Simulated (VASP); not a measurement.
# Al16H49 (a cell with a defect) in VASP: single point with HSE06

Aim: the single point of Al16H49 (a cell with a defect) with HSE06.

All numbers are computed with VASP 6.6.1; they aren't measurements. Logs are shortened: lines on timing, memory, paths and dates and some standing lists are left out, and cuts for length are marked.

## (1) The cell of the first run

The cell holds a defect, 65 atoms: a = 9.317 Å, b = 9.317 Å, c = 9.317 Å, α = 55.60°, β = 55.60°, γ = 55.60°.

## (2) Single point, HSE06

POSCAR

```
Al16H49
1.0
    4.3454533000      2.5088486600      7.8504545300
   -4.3454533000      2.5088486600      7.8504545300
    0.0000000000     -5.0176972300      7.8504545600
Al H
16 49
Direct
    0.2546866300      0.2505347100      0.2502886400
   -0.0112321600      0.0075682200      0.0077238900
    0.2541394500      0.2492431100      0.7509703200
   -0.0087477300      0.0070419300      0.4864412600
    0.2492468500      0.7542277300      0.2541219800
    0.0040204100      0.4969270800      0.0027067700
    0.2520385500      0.7503005000      0.7476343000
    0.0047815200      0.5003504000      0.5001588700
    0.7674512600      0.2197159500      0.2553737100
    0.5048416900     -0.0028710100      0.0009711000
    0.7581370100      0.2456297000      0.7401489300
    0.5018409800     -0.0038712100      0.5048900000
    0.7498569600      0.7494959200      0.2542471700
    0.5054613100      0.5021500200      0.0030336300
    0.7488752900      0.7490625100      0.7528288500
    0.5060411600      0.4957635600      0.4954693500
    0.2093444800      0.3717794900      0.0456864700
    0.3838226200      0.0479370200      0.2012613400
    0.4573485900      0.2971782100      0.1331023900
    0.1266751300      0.4544050400      0.2958552200
    0.2987827700      0.1269378500      0.4557387100
    0.0546221300      0.2026540500      0.3664504100
    0.2078732900      0.3765838900      0.5462787500
    0.3762525800      0.0445180400      0.7070530600
    0.4594458000      0.2909606800      0.6288391900
    0.1290184800      0.4522213200      0.7977498100
    0.3004804000      0.1239020000      0.9549628000
    0.0505462200      0.2043013200      0.8730155100
    0.1881066500      0.8913057500      0.0604752000
    0.3610713800      0.5580494600      0.2036554700
    0.4620987300      0.7929074600      0.1177927600
    0.1717323300      0.9444738300      0.2997500900
    0.2997270300      0.6217217400      0.4565096900
    0.0463598600      0.7055271800      0.3821267200
    0.1941268100      0.8742453200      0.5554789400
    0.3825985700      0.5449918600      0.6993183400
    0.4570705200      0.7949945700      0.6205320600
    0.1409841300      0.9408974500      0.8109876600
    0.3092430500      0.6158325700      0.9479489900
    0.0507757100      0.6993174400      0.8812597000
    0.6860033800      0.4172243300      0.0625050800
    0.7835257200      0.1485906900      0.1068255400
    0.9565235200      0.2941632700      0.1207449000
    0.6291366100      0.4397070500      0.3034767300
    0.7781467300      0.1637728600      0.4668206100
    0.5542594900      0.1939491700      0.3837319200
    0.7075635700      0.3865724600      0.5428558100
    0.8831859900      0.0477343200      0.6867717500
    0.9598015200      0.2983066400      0.6211302900
    0.6388099200      0.4360881100      0.8092549500
    0.8269386000      0.0836389700      0.9168665700
    0.5511599700      0.2009386100      0.8712637100
    0.7075779200      0.8719223300      0.0497129400
    0.8813811800      0.5452476400      0.2052673500
    0.9486448700      0.8016382200      0.1384495300
    0.6255470900      0.9528764500      0.3000788100
    0.7992128600      0.6241925700      0.4558265900
    0.5490971900      0.7034729800      0.3720334500
    0.7039708300      0.8736107600      0.5500283700
    0.8779581000      0.5456575000      0.7058367200
    0.9504196400      0.8014924600      0.6168946900
    0.6304686000      0.9519342700      0.7979682500
    0.8036005300      0.6277377200      0.9506462900
    0.5432243600      0.7130659600      0.8645735000
   -0.0714443900     -0.0056815500      0.2922640000
```

INCAR.step1

```
PREC = Accurate ; ENCUT = 520
EDIFF = 1E-5 ; ISMEAR = 0
SIGMA = 0.01 ; LREAL = Auto
LASPH = True ; NELM = 60
ALGO = Normal ; ISIF = 2
LWAVE = True ; LCHARG = False
GGA = PE ; NELECT = 98.0
NBANDS = 86 ; LUSENCCL = False
```

INCAR.step2

```
PREC = Accurate ; ENCUT = 520
EDIFF = 1E-6 ; ISMEAR = 0
SIGMA = 0.01 ; LREAL = Auto
LASPH = True ; NELM = 60
ALGO = Normal ; ISIF = 2
LWAVE = False ; LCHARG = False
GGA = PE ; LHFCALC = True
HFSCREEN = 0.2079 ; PRECFOCK = Fast
ISTART = 1 ; NELECT = 98.0
NBANDS = 86 ; LUSENCCL = False
```

KPOINTS

```
Automatic mesh
0
Gamma
  1 1 1
  0.25 0.25 0.25
```

Potentials or basis: VASP PAW PBE potentials, release 64 (Al, H).

Launch:

```console
> cat potpaw_PBE.64/Al/POTCAR potpaw_PBE.64/H/POTCAR > POTCAR
> cp INCAR.step1 INCAR
> mpirun -np 1 vasp_std > vasp.out
> cp INCAR.step2 INCAR
> mpirun -np 1 vasp_std > vasp.out
```

OUTCAR:

```text
PREC = Accurate
   ENCUT = 520
   EDIFF = 1E-6
   ISMEAR = 0
   LREAL = Auto
   LASPH = True
   NELM = 60
   ISIF = 2
   GGA = PE
   LHFCALC = True
   HFSCREEN = 0.2079
   PRECFOCK = Fast
   ISTART = 1
   NELECT = 98.0

 ion  position               nearest neighbor table
   1  0.255  0.251  0.250-  22 1.72  20 1.73  18 1.73  19 1.73  21 1.74  17 1.74   6 3.18   8 3.18
                            12 3.19  10 3.20  14 3.20   4 3.25
   2  0.989  0.008  0.008-  42 1.67  55 1.72  29 1.74  28 1.74  51 1.75  38 1.76   9 2.94  13 3.17
                            11 3.19   3 3.23   5 3.23   7 3.29
   3  0.254  0.249  0.751-  25 1.73  28 1.73  26 1.73  24 1.73  27 1.74  23 1.74  16 3.17   6 3.18
                            12 3.18   8 3.19  10 3.19   2 3.23
   4  0.991  0.007  0.486-  48 1.70  32 1.71  45 1.71  61 1.72  22 1.76  35 1.83   9 2.91   5 3.08
                            11 3.15  15 3.18   1 3.25   7 3.33
   5  0.249  0.754  0.254-  32 1.70  30 1.71  29 1.72  34 1.74  33 1.74  31 1.77   4 3.08  16 3.17
                            10 3.17   8 3.18  14 3.20   2 3.23
   6  0.004  0.497  0.003-  40 1.73  63 1.73  17 1.73  54 1.74  26 1.74  43 1.74   1 3.18   3 3.18
                             7 3.19  13 3.21  15 3.22   9 3.28
   7  0.252  0.750  0.748-  35 1.70  38 1.73  40 1.73  37 1.74  39 1.75  36 1.75  12 3.16   6 3.19
                            16 3.23  14 3.25   2 3.29   4 3.33
   8  0.005  0.500  0.500-  49 1.72  23 1.73  34 1.73  20 1.74  57 1.74  60 1.74   5 3.18   1 3.18
                             3 3.19  15 3.19  13 3.19  11 3.21
   9  0.767  0.220  0.255-  46 1.72  65 1.73  43 1.75  42 1.75  45 1.78  41 1.85  44 1.86   4 2.91
                             2 2.94  12 3.12  14 3.26   6 3.28  16 3.29
  10  0.505  0.997  0.001-  62 1.72  31 1.73  18 1.73  52 1.73  27 1.74  53 1.74  15 3.16   5 3.17
                            13 3.18   3 3.19  11 3.19   1 3.20
  11  0.758  0.246  0.740-  51 1.64  47 1.70  48 1.72  50 1.75  52 1.75  49 1.75   4 3.15  16 3.16
                             2 3.19  10 3.19   8 3.21  14 3.32
  12  0.502  0.996  0.505-  37 1.71  59 1.72  46 1.72  56 1.73  24 1.73  21 1.74   9 3.12  15 3.15
                             7 3.16  13 3.17   3 3.18   1 3.19
  13  0.750  0.749  0.254-  58 1.72  53 1.72  56 1.73  57 1.73  55 1.73  54 1.75  12 3.17   2 3.17
                            10 3.18  16 3.18   8 3.19   6 3.21
  14  0.505  0.502  0.003-  41 1.68  39 1.73  50 1.74  30 1.74  64 1.75  19 1.75  15 3.12   5 3.20
                             1 3.20   7 3.25   9 3.26  11 3.32
  15  0.749  0.749  0.753-  64 1.72  59 1.72  62 1.73  63 1.73  60 1.73  61 1.74  14 3.12  12 3.15
                            10 3.16   4 3.18   8 3.19   6 3.22
  16  0.506  0.496  0.495-  44 1.69  33 1.72  25 1.74  47 1.74  36 1.75  58 1.75  11 3.16   5 3.17
                             3 3.17  13 3.18   7 3.23   9 3.29
  17  0.209  0.372  0.046-   6 1.73   1 1.74
  18  0.384  0.048  0.201-  10 1.73   1 1.73
  19  0.457  0.297  0.133-   1 1.73  14 1.75
[... 43 lines left out ...]
  63  0.804  0.628  0.951-  15 1.73   6 1.73
  64  0.543  0.713  0.865-  15 1.72  14 1.75
  65  0.929  0.994  0.292-   9 1.73

  LATTYP: Found a trigonal (rhomboedric) cell.
 ALAT       =     9.3170232536
 COS(alpha) =     0.5649433512

  Lattice vectors:

 A1 = (   4.3454533000,   2.5088486600,   7.8504545300)
 A2 = (  -4.3454533000,   2.5088486600,   7.8504545300)
 A3 = (   0.0000000000,  -5.0176972300,   7.8504545600)

Analysis of symmetry for initial positions (statically):
=====================================================================
 Subroutine PRICEL returns:
 Original cell was already a primitive cell.

 Routine SETGRP: Setting up the symmetry group for a
 trigonal (rhombohedral) supercell.

 Subroutine GETGRP returns: Found  1 space group operations
 (whereof  1 operations were pure point group operations)
 out of a pool of 12 trial point group operations.

The static configuration has the point symmetry C_1 .

Analysis of symmetry for dynamics (positions and initial velocities):
=====================================================================
 Subroutine PRICEL returns:
 Original cell was already a primitive cell.

[... 191 lines left out ...]
   k-points           NKPTS =      1   k-points in BZ     NKDIM =      2   number of bands    NBANDS=     86
   number of dos      NEDOS =    301   number of ions     NIONS =     65
   total plane-waves  NPLWV = 343000
   dimension x,y,z NGX =    70 NGY =   70 NGZ =   70
   dimension x,y,z NGXF=   140 NGYF=  140 NGZF=  140
   ions per type =              16  49
   NGX,Y,Z   is equivalent  to a cutoff of  12.49, 12.49, 12.49 a.u.
   NGXF,Y,Z  is equivalent  to a cutoff of  24.98, 24.98, 24.98 a.u.
 SYSTEM =  unknown system
   PREC   = accura    normal or accurate (medium, high low for compatibility)
   ISTART =      1    job   : 0-new  1-cont  2-samecut
   ICHARG =      0    charge: 1-file 2-atom 10-const
   ISPIN  =      1    spin polarized calculation?
   LNONCOLLINEAR =      F non collinear calculations
   LSORBIT =      F    spin-orbit coupling
   LASPH  =      T    aspherical Exc in radial PAW
   ENCUT  =  520.0 eV  38.22 Ry    6.18 a.u.  17.32 17.32 17.32*2*pi/ulx,y,z
   NELM   =     60;   NELMIN=  2; NELMDL=  0     # of ELM steps
   EDIFF  = 0.1E-05   stopping-criterion for ELM
   LREAL  =      T    real-space projection
   EDIFFG = 0.1E-04   stopping-criterion for IOM
   NSW    =      0    number of steps for IOM
   IBRION =     -1    ionic relax: 0-MD 1-quasi-New 2-CG
   NFREE  =      0    steps in history (QN), initial steepest desc. (CG)
   ISIF   =      2    stress and relaxation
   ISYM   =      3    0-nonsym 1-usesym 2-fastsym
   POTIM  = 0.5000    time-step for ionic-motion
   TEBEG  =    0.0;   TEEND  =   0.0 temperature during run
   PSTRESS=    0.0 pullay stress
   NELECT =      98.0000    total number of electrons
   NUPDOWN=      -1.0000    fix difference up-down
   EMIN   =  10.00;   EMAX   =-10.00  energy-range for DOS
   EFERMI =   0.00;   METHOD = LEGACY
   ISMEAR =     0;   SIGMA  =   0.01  broadening in eV -4-tet -1-fermi 0-gaus
   EFERMI_NEDOS =   21; number of points for ismear=-14 and -15
   IALGO  =     38    algorithm
   IMIX   =      1    mixing-type and parameters
     AMIX     =   0.40;   BMIX     =  1.00
     AMIX_MAG =   1.60;   BMIX_MAG =  1.00
  volume/ion in A,a.u.               =       7.90        53.31
  Fermi-wavevector in a.u.,A,eV,Ry     =   0.942537  1.781136 12.087085  0.888376
  Thomas-Fermi vector in A             =   2.070156
   LORBIT       =      0    0 simple, 1 ext, 2 COOP (PROOUT), +10 PAW based schemes
   GGA     = PE    functional components
   LHFCALC =     T    Hartree Fock is set to
   PRECFOCK=fast      Normal, Fast or Accurate (Low or Medium for compatibility)
   ENCUT4O =  -1.0   cutoff for four orbital integrals eV
   NKREDX  =     1    reduce k-point grid by
   NKREDY  =     1    reduce k-point grid by
   NKREDZ  =     1    reduce k-point grid by
   AEXX    =    0.2500 exact exchange contribution
   HFSCREEN=    0.2079 screening length (either q_TF or 0.3 A-1)
   HFSCREENC=   0.2079 screening length for correlation (either q_TF or 0.3 A-1)
   ENCUTFOCK=  -1.0 apply spherical cutoff to Coloumb kernel
   IVDW    =     0    specifies the selected vdW correction
   LEPSILON=     F    determine dielectric tensor
   LRPA    =     F    only Hartree local field effects (RPA)
 non-spin polarized calculation
 Gauss-broadening in eV      SIGMA  =   0.01
  energy-cutoff  :      520.00
  volume of cell :      513.52
 maximum number of plane-waves:     13787
 NGX is ok and might be reduce to    70
  NGX = 36; NGY = 36; NGZ = 36

 number of electron      98.0000003 magnetization

 Free energy of the ion-electron system (eV)
  ---------------------------------------------------
  ext. energy  EPLUGINS =         0.00000000
  ---------------------------------------------------
  free energy    TOTEN  =      -252.52159610 eV

  energy without entropy =     -252.52159610  energy(sigma->0) =     -252.52159610

 E-fermi :   1.9674     XC(G=0):  -7.6071

 val. band max:        1.8677268474   @ k =   0.2500   0.2500   0.2500
 cond. band min:       4.8567137974   @ k =   0.2500   0.2500   0.2500
 fundamental gap:      2.9889869500
 Fermi energy:         1.9674017358

 k-point     1 :       0.2500    0.2500    0.2500
  band No.  band energies     occupation
      1      -9.1729      2.00000
      2      -7.9616      2.00000
      3      -6.8474      2.00000
      4      -6.7830      2.00000
      5      -6.7172      2.00000
      6      -6.5707      2.00000
[... 53 lines left out ...]
     60       7.1328      0.00000
     61       7.3908      0.00000
 [bands above 61 left out]

------------------------ aborting loop because EDIFF is reached ----------------------------------------

  FORCE on cell =-STRESS in cart. coord.  units (eV):
  Direction    XX          YY          ZZ          XY          YZ          ZX
  --------------------------------------------------------------------------------------
  -------------------------------------------------------------------------------------
  Total        5.4832101      8.0533671     -4.3838759     -0.2130427     -2.1123156      0.3913857
  in kB       17.1076309     25.1265279    -13.6777051     -0.6646939     -6.5904307      1.2211243
  external PRESSURE =       9.5188179 kB  Pullay stress =       0.0000000 kB

 VOLUME and BASIS-vectors are now :
 -----------------------------------------------------------------------------
  energy-cutoff  :      520.00
  volume of cell :      513.52
      direct lattice vectors                 reciprocal lattice vectors
     4.345453300  2.508848660  7.850454530     0.115062794  0.066431536  0.042460386
    -4.345453300  2.508848660  7.850454530    -0.115062794  0.066431536  0.042460386
     0.000000000 -5.017697230  7.850454560     0.000000000 -0.132863071  0.042460387

 POSITION                                       TOTAL-FORCE (eV/Angst)
 -----------------------------------------------------------------------------------
      0.01804      0.01165      5.93110         0.019308     -0.014325     -0.017226
      4.26376      2.46090      7.88233        -0.098456      0.001853     -0.042438
      0.02128     -2.50523      9.84724         0.006192     -0.025145     -0.011655
      4.27684      0.06375     11.65585        -0.025113     -0.025481      0.062121
     -2.19437      1.24246      9.87270        -0.006507      0.020182      0.000016
     -2.14190      1.24322      3.95391        -0.007189     -0.011246     -0.016931
[... 57 lines left out ...]
     -0.73804     -1.18633     16.64975         0.146161     -0.007118      0.035956
     -0.28577      3.35771     17.38984        -0.238687      0.008011      0.053724
 -----------------------------------------------------------------------------------
    total drift:                                0.001071      0.001811      0.003045

  FREE ENERGIE OF THE ION-ELECTRON SYSTEM (eV)
  ---------------------------------------------------
  free  energy   TOTEN  =      -252.5215960970 eV

  energy  without entropy=     -252.5215960970  energy(sigma->0) =     -252.52159610
```

Wall time 3.1 min (1 × NVIDIA H100 80GB with 1 thread of AMD EPYC 7R13 (Zen 3), shared host); peak memory 1.5 GiB.

What came out:

```yaml
Free_energy: -252.5216 eV
Largest_force: 0.245 eV/Å
```

Forces on the atoms (eV/Å):
```
Al   0.019 -0.014 -0.017
Al  -0.098  0.002 -0.042
Al   0.006 -0.025 -0.012
Al  -0.025 -0.025  0.062
Al  -0.007  0.020  0.000
Al  -0.007 -0.011 -0.017
Al  -0.025  0.005  0.005
Al  -0.015 -0.014 -0.008
Al   0.123 -0.008 -0.083
Al   0.002  0.010  0.005
Al   0.072 -0.051  0.034
Al   0.005  0.026  0.007
Al  -0.015  0.005  0.007
Al   0.039 -0.009  0.040
Al  -0.007  0.031 -0.005
Al   0.005  0.044 -0.027
H   -0.076 -0.120  0.015
H   -0.062  0.119 -0.004
H   -0.136 -0.006 -0.028
H    0.066 -0.115  0.019
H    0.071  0.116 -0.011
H    0.128  0.021  0.034
H   -0.061 -0.117 -0.002
H   -0.067  0.122  0.003
H   -0.159 -0.016 -0.019
H    0.072 -0.111  0.001
H    0.069  0.123 -0.006
H    0.133  0.033  0.018
H   -0.027 -0.101 -0.020
H   -0.071  0.117  0.031
H   -0.135  0.007  0.035
H    0.053 -0.150 -0.085
H    0.080  0.118  0.002
H    0.174 -0.018 -0.022
H    0.001 -0.122  0.062
H   -0.081  0.109  0.001
H   -0.135  0.000  0.025
H    0.065 -0.089 -0.057
H    0.055  0.104  0.022
H    0.133 -0.003 -0.016
H   -0.124 -0.048 -0.160
H    0.159  0.032  0.109
H   -0.134  0.026  0.039
H   -0.041 -0.144  0.093
H    0.190  0.103 -0.049
H    0.133 -0.012 -0.020
H   -0.041 -0.151 -0.011
H   -0.069  0.128 -0.019
H   -0.135  0.024  0.006
H    0.048 -0.087 -0.008
H   -0.052  0.151  0.039
H    0.132 -0.008 -0.011
H   -0.067 -0.124 -0.008
H   -0.072  0.119 -0.013
H   -0.124  0.011 -0.014
H    0.077 -0.137 -0.012
H    0.064  0.118  0.000
H    0.138  0.009  0.023
H   -0.070 -0.140 -0.011
H   -0.071  0.115 -0.001
H   -0.134  0.011  0.012
H    0.065 -0.120 -0.014
H    0.057  0.115 -0.008
H    0.146 -0.007  0.036
H   -0.239  0.008  0.054
```

Caveat: the k points lie up to 0.88 Å⁻¹ apart, too coarse for converged energies, forces and pressures; the cell carries a net charge on a neutralising background, which shifts energy and pressure; the cell is charged against a uniform background, so pressure and absolute levels hang on convention; the PAW data sets were made with another functional, which shifts forces and pressure a little.
